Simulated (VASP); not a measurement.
# BW2 (I4/mcm) in VASP: a series of runs

Runs on BW2. Level: r2SCAN. Tasks: single point.

All numbers are computed with VASP 6.6.1; they aren't measurements. Logs are shortened: lines on timing, memory, paths and dates and some standing lists are left out, and cuts for length are marked.

## Step 1: The cell of the first run

The structure is tetragonal, space group I4/mcm (No. 140). Conventional cell: a = 5.385 Å, b = 5.385 Å, c = 4.617 Å, α = 90.00°, β = 90.00°, γ = 90.00°. Within 3.1 Å of B (site symmetry 422) lie 2 B at 2.31 Å and 8 W at 2.31 Å. Within 3.1 Å of W (site symmetry m2m) lie 4 B at 2.31 Å and 11 W at 2.58 to 2.94 Å.

## Step 2: Single point, r2SCAN (volume scaled by 0.91, then relaxed in part)

The input, POSCAR:

```
BW2
1.0
   -2.6925985987      2.6925985987      2.3087451957
    2.6925985987     -2.6925985987      2.3087451957
    2.6925985987      2.6925985987     -2.3087451957
B W
2 4
Direct
    0.2500000000      0.2500000000      0.0000000000
    0.7500000000      0.7500000000      0.0000000000
    0.6693953622      0.1693953622      0.8387907243
    0.1693953622      0.3306046378      0.5000000000
    0.3306046378      0.8306046378      0.1612092757
    0.8306046378      0.6693953622      0.5000000000
```

The input, INCAR.step1:

```
SYSTEM = BW2
PREC     = Accurate       ! precision mode
ENCUT    = 520            ! plane-wave cutoff, eV
ISMEAR   = 0              ! smearing method
SIGMA    = 0.1            ! smearing width, eV
LREAL    = .FALSE.        ! projectors in reciprocal space
LASPH    = .TRUE.         ! aspherical terms in the spheres
NELM     = 80             ! most SCF steps
NBANDS   = 40             ! bands
GGA      = PE             ! functional
ALGO     = Normal         ! electronic algorithm
EDIFF    = 1E-4           ! SCF threshold, eV
LWAVE    = .TRUE.         ! write WAVECAR
LCHARG   = .FALSE.        ! write CHGCAR
```

The input, INCAR.step2:

```
SYSTEM = BW2
PREC     = Accurate       ! precision mode
ENCUT    = 520            ! plane-wave cutoff, eV
EDIFF    = 1E-6           ! SCF threshold, eV
ISMEAR   = 0              ! smearing method
SIGMA    = 0.1            ! smearing width, eV
LREAL    = .FALSE.        ! projectors in reciprocal space
LASPH    = .TRUE.         ! aspherical terms in the spheres
NELM     = 80             ! most SCF steps
ALGO     = Normal         ! electronic algorithm
ISIF     = 2              ! what is computed and relaxed
LWAVE    = .FALSE.        ! write WAVECAR
LCHARG   = .FALSE.        ! write CHGCAR
METAGGA  = R2SCAN         ! meta-GGA
LMIXTAU  = .TRUE.       
NBANDS   = 40             ! bands
ISTART   = 1
```

The input, KPOINTS:

```
regular mesh
0
G
  10 10 10
  0 0 0
```

Potentials or basis: VASP PAW PBE potentials, release 64 (B, W_sv).

Command:

```bash
cat potpaw_PBE.64/B/POTCAR potpaw_PBE.64/W_sv/POTCAR > POTCAR
cp INCAR.step1 INCAR
mpirun -np 1 vasp_std > vasp.out
cp INCAR.step2 INCAR
mpirun -np 1 vasp_std > vasp.out
```

OUTCAR:

```text
SYSTEM = BW2
   PREC = Accurate
   ENCUT = 520
   EDIFF = 1E-6
   ISMEAR = 0
   LREAL = .FALSE.
   LASPH = .TRUE.
   NELM = 80
   ISIF = 2
   METAGGA = R2SCAN
   ISTART = 1

 ion  position               nearest neighbor table
   1  0.250  0.250  0.000-   5 2.31   3 2.31   4 2.31   4 2.31   6 2.31   6 2.31   5 2.31   3 2.31

   2  0.750  0.750  0.000-   5 2.31   3 2.31   6 2.31   6 2.31   4 2.31   4 2.31   3 2.31   5 2.31

   3  0.669  0.169  0.839-   1 2.31   2 2.31   1 2.31   2 2.31   5 2.58   5 2.61   5 2.61   6 2.83
                             4 2.83   4 2.83   6 2.83   6 2.94   4 2.94   4 2.94   6 2.94
   4  0.169  0.331  0.500-   2 2.31   1 2.31   1 2.31   2 2.31   6 2.58   6 2.61   6 2.61   3 2.83
                             5 2.83   5 2.83   3 2.83   3 2.94   5 2.94   3 2.94   5 2.94
   5  0.331  0.831  0.161-   1 2.31   2 2.31   1 2.31   2 2.31   3 2.58   3 2.61   3 2.61   6 2.83
                             4 2.83   6 2.83   4 2.83   4 2.94   6 2.94   6 2.94   4 2.94
   6  0.831  0.669  0.500-   1 2.31   2 2.31   2 2.31   1 2.31   4 2.58   4 2.61   4 2.61   5 2.83
                             3 2.83   3 2.83   5 2.83   5 2.94   3 2.94   3 2.94   5 2.94

  LATTYP: Found a body centered tetragonal cell.
 ALAT       =     5.3851971974
 C/A-ratio  =     0.8574412825

  Lattice vectors:

 A1 = (  -2.6925985987,   2.6925985987,   2.3087451957)
 A2 = (   2.6925985987,  -2.6925985987,   2.3087451957)
 A3 = (   2.6925985987,   2.6925985987,  -2.3087451957)

Analysis of symmetry for initial positions (statically):
=====================================================================
 Subroutine PRICEL returns:
 Original cell was already a primitive cell.

 Routine SETGRP: Setting up the symmetry group for a
 body centered tetragonal supercell.

 Subroutine GETGRP returns: Found 16 space group operations
 (whereof  8 operations were pure point group operations)
 out of a pool of 16 trial point group operations.

The static configuration has the point symmetry C_4h.
 The point group associated with its full space group is D_4h.

Analysis of symmetry for dynamics (positions and initial velocities):
=====================================================================
 Subroutine PRICEL returns:
 Original cell was already a primitive cell.

 Routine SETGRP: Setting up the symmetry group for a
 body centered tetragonal supercell.

 Subroutine GETGRP returns: Found 16 space group operations
 (whereof  8 operations were pure point group operations)
 out of a pool of 16 trial point group operations.

The dynamic configuration has the point symmetry C_4h.
 The point group associated with its full space group is D_4h.

 Subroutine INISYM returns: Found 16 space group operations
 (whereof  8 operations are pure point group operations),
 and found     1 'primitive' translations

----------------------------------------------------------------------------------------

                                     Primitive cell

  volume of cell :      66.9544

  direct lattice vectors                    reciprocal lattice vectors
    -2.692598599  2.692598599  2.308745196     0.000000000  0.185694221  0.216567857
     2.692598599 -2.692598599  2.308745196     0.185694221  0.000000000  0.216567857
     2.692598599  2.692598599 -2.308745196     0.185694221  0.185694221  0.000000000

  length of vectors
     4.453142576  4.453142576  4.453142576     0.285278777  0.285278777  0.262611286

  position of ions in fractional coordinates (direct lattice)
     0.250000000  0.250000000  0.000000000
     0.750000000  0.750000000  0.000000000
     0.669395362  0.169395362  0.838790724
     0.169395362  0.330604638  0.500000000
     0.330604638  0.830604638  0.161209276
     0.830604638  0.669395362  0.500000000

  ion indices of the primitive-cell ions
   primitive index   ion index
                 1           1
                 2           2
                 3           3
                 4           4
                 5           5
                 6           6

----------------------------------------------------------------------------------------

 KPOINTS: regular mesh

Automatic generation of k-mesh.
 Grid dimensions read from file:
 generate k-points for:   10   10   10

 Generating k-lattice:

  Cartesian coordinates                     Fractional coordinates (reciprocal lattice)
     0.000000000  0.018569422  0.021656786     0.100000000  0.000000000 -0.000000000
     0.018569422  0.000000000  0.021656786     0.000000000  0.100000000 -0.000000000
     0.018569422  0.018569422  0.000000000     0.000000000  0.000000000  0.100000000

  Length of vectors
     0.028527878  0.028527878  0.026261129

  Shift w.r.t. Gamma in fractional coordinates (k-lattice)
     0.000000000  0.000000000  0.000000000

 Subroutine IBZKPT returns following result:
 ===========================================

 Found    102 irreducible k-points:

 Following reciprocal coordinates:
            Coordinates               Weight
  0.000000  0.000000  0.000000      1.000000
  0.100000  0.000000 -0.000000      8.000000
  0.200000  0.000000 -0.000000      8.000000
  0.300000  0.000000  0.000000      8.000000
  0.400000  0.000000  0.000000      8.000000
  0.500000 -0.000000  0.000000      4.000000
[... 16 lines left out ...]
  0.300000  0.300000  0.000000      8.000000
  0.400000  0.300000 -0.000000     16.000000
 [... further k-points ...]
   k-points           NKPTS =    102   k-points in BZ     NKDIM =    102   number of bands    NBANDS=     40
   number of dos      NEDOS =    301   number of ions     NIONS =      6
   total plane-waves  NPLWV =  46656
   dimension x,y,z NGX =    36 NGY =   36 NGZ =   36
   dimension x,y,z NGXF=    72 NGYF=   72 NGZF=   72
   ions per type =               2   4
   NGX,Y,Z   is equivalent  to a cutoff of  13.44, 13.44, 13.44 a.u.
   NGXF,Y,Z  is equivalent  to a cutoff of  26.88, 26.88, 26.88 a.u.
 SYSTEM =  BW2
   PREC   = accura    normal or accurate (medium, high low for compatibility)
   ISTART =      1    job   : 0-new  1-cont  2-samecut
   ICHARG =      0    charge: 1-file 2-atom 10-const
   ISPIN  =      1    spin polarized calculation?
   LNONCOLLINEAR =      F non collinear calculations
   LSORBIT =      F    spin-orbit coupling
   LASPH  =      T    aspherical Exc in radial PAW
   ENCUT  =  520.0 eV  38.22 Ry    6.18 a.u.   8.28  8.28  8.28*2*pi/ulx,y,z
   NELM   =     80;   NELMIN=  2; NELMDL=  0     # of ELM steps
   EDIFF  = 0.1E-05   stopping-criterion for ELM
   LREAL  =      F    real-space projection
   EDIFFG = 0.1E-04   stopping-criterion for IOM
   NSW    =      0    number of steps for IOM
   IBRION =     -1    ionic relax: 0-MD 1-quasi-New 2-CG
   NFREE  =      0    steps in history (QN), initial steepest desc. (CG)
   ISIF   =      2    stress and relaxation
   ISYM   =      2    0-nonsym 1-usesym 2-fastsym
   POTIM  = 0.5000    time-step for ionic-motion
   TEBEG  =    0.0;   TEEND  =   0.0 temperature during run
   PSTRESS=    0.0 pullay stress
   NELECT =      62.0000    total number of electrons
   NUPDOWN=      -1.0000    fix difference up-down
   EMIN   =  10.00;   EMAX   =-10.00  energy-range for DOS
   EFERMI =   0.00;   METHOD = LEGACY
   ISMEAR =     0;   SIGMA  =   0.10  broadening in eV -4-tet -1-fermi 0-gaus
   EFERMI_NEDOS =   21; number of points for ismear=-14 and -15
   IALGO  =     38    algorithm
   IMIX   =      4    mixing-type and parameters
     AMIX     =   0.40;   BMIX     =  1.00
     AMIX_MAG =   1.60;   BMIX_MAG =  1.00
  volume/ion in A,a.u.               =      11.16        75.31
  Fermi-wavevector in a.u.,A,eV,Ry     =   1.595679  3.015397 34.643058  2.546193
  Thomas-Fermi vector in A             =   2.693560
   LORBIT       =      0    0 simple, 1 ext, 2 COOP (PROOUT), +10 PAW based schemes
   METAGGA = R2SCAN    functional components
   LHFCALC =     F    Hartree Fock is set to
   AEXX    =    0.0000 exact exchange contribution
   IVDW    =     0    specifies the selected vdW correction
   LEPSILON=     F    determine dielectric tensor
   LRPA    =     F    only Hartree local field effects (RPA)
 non-spin polarized calculation
 Gauss-broadening in eV      SIGMA  =   0.10
  energy-cutoff  :      520.00
  volume of cell :       66.95
 maximum number of plane-waves:      1826
 NGX is ok and might be reduce to    36
   NGX = 17   NGY = 17   NGZ = 17

 number of electron      62.0000004 magnetization

 Free energy of the ion-electron system (eV)
  ---------------------------------------------------
  ext. energy  EPLUGINS =         0.00000000
  ---------------------------------------------------
  free energy    TOTEN  =      -220.82771013 eV

  energy without entropy =     -220.81168948  energy(sigma->0) =     -220.81969980

 E-fermi :  12.7868     XC(G=0): -15.5625

 val. band max:       12.7799492091   @ k =  -0.4000  -0.4000   0.3000
 cond. band min:      12.8031252889   @ k =  -0.3000   0.3000   0.3000
 fundamental gap:      0.0231760798
 Fermi energy:        12.7868127401

 k-point     1 :       0.0000    0.0000    0.0000
  band No.  band energies     occupation
      1     -63.2399      2.00000
      2     -63.0901      2.00000
      3     -62.9764      2.00000
      4     -62.9764      2.00000
      5     -27.4192      2.00000
      6     -27.3050      2.00000
[... 32 lines left out ...]
     39      19.3560      0.00000
     40      19.7946      0.00000

 k-point     2 :       0.1000    0.0000   -0.0000
  band No.  band energies     occupation
      1     -63.2331      2.00000
      2     -63.0891      2.00000
      3     -62.9812      2.00000
      4     -62.9797      2.00000
      5     -27.4453      2.00000
      6     -27.3442      2.00000
[... 935 lines left out ...]
     39      17.4910      0.00000
     40      17.9250      0.00000

 k-point    24 :       0.4000    0.3000   -0.0000
  band No.  band energies     occupation
      1     -63.1368      2.00000
      2     -63.0805      2.00000
      3     -63.0631      2.00000
      4     -63.0048      2.00000
      5     -27.5620      2.00000
      6     -27.3639      2.00000
[... 32 lines left out ...]
     39      17.3574      0.00000
     40      17.9322      0.00000

 [... further k-points ...]

------------------------ aborting loop because EDIFF is reached ----------------------------------------

  FORCE on cell =-STRESS in cart. coord.  units (eV):
  Direction    XX          YY          ZZ          XY          YZ          ZX
  --------------------------------------------------------------------------------------
  -------------------------------------------------------------------------------------
  Total       17.2488167     17.2488167     17.2488196      0.0000000      0.0000000      0.0000000
  in kB      412.7534037    412.7534037    412.7534720      0.0000000      0.0000000      0.0000000
  external PRESSURE =     412.7534264 kB  Pullay stress =       0.0000000 kB

 VOLUME and BASIS-vectors are now :
 -----------------------------------------------------------------------------
  energy-cutoff  :      520.00
  volume of cell :       66.95
      direct lattice vectors                 reciprocal lattice vectors
    -2.692598599  2.692598599  2.308745196     0.000000000  0.185694221  0.216567857
     2.692598599 -2.692598599  2.308745196     0.185694221  0.000000000  0.216567857
     2.692598599  2.692598599 -2.308745196     0.185694221  0.185694221  0.000000000

 POSITION                                       TOTAL-FORCE (eV/Angst)
 -----------------------------------------------------------------------------------
      0.00000      0.00000      1.15437         0.000000      0.000000      0.000000
      0.00000      0.00000      3.46312         0.000000      0.000000      0.000000
      0.91223      3.60483      0.00000         0.007595      0.007595     -0.000000
      1.78037      0.91223      0.00000        -0.007595      0.007595     -0.000000
      1.78037     -0.91223      2.30875        -0.007595     -0.007595      0.000000
      0.91223      1.78037      2.30875         0.007595     -0.007595     -0.000000
 -----------------------------------------------------------------------------------
    total drift:                                0.000000     -0.000000     -0.000000

  FREE ENERGIE OF THE ION-ELECTRON SYSTEM (eV)
  ---------------------------------------------------
  free  energy   TOTEN  =      -220.8277101251 eV

  energy  without entropy=     -220.8116894846  energy(sigma->0) =     -220.81969980
```

Run time: 6.6 min. Hardware: 1 thread of Intel Xeon 6975P-C (Granite Rapids), shared host; peak memory 0.35 GiB.

Results:

* Free energy: -220.8277 eV
* Pressure: 41.3 GPa
* Largest force: 0.011 eV/Å
* Band gap on the k mesh: zero (band 31 reaches 13.14 eV, above the bottom of band 32 at 11.98 eV)

Forces on the atoms (eV/Å):
```
B    0.000  0.000  0.000
B    0.000  0.000  0.000
W    0.008  0.008  0.000
W   -0.008  0.008  0.000
W   -0.008 -0.008  0.000
W    0.008 -0.008  0.000
```

Caveat: the PAW data sets were made with another functional, which shifts forces and pressure a little; spin-orbit coupling is left out, which moves the levels of the heavy elements.

(Continued in part 2 of 2.)
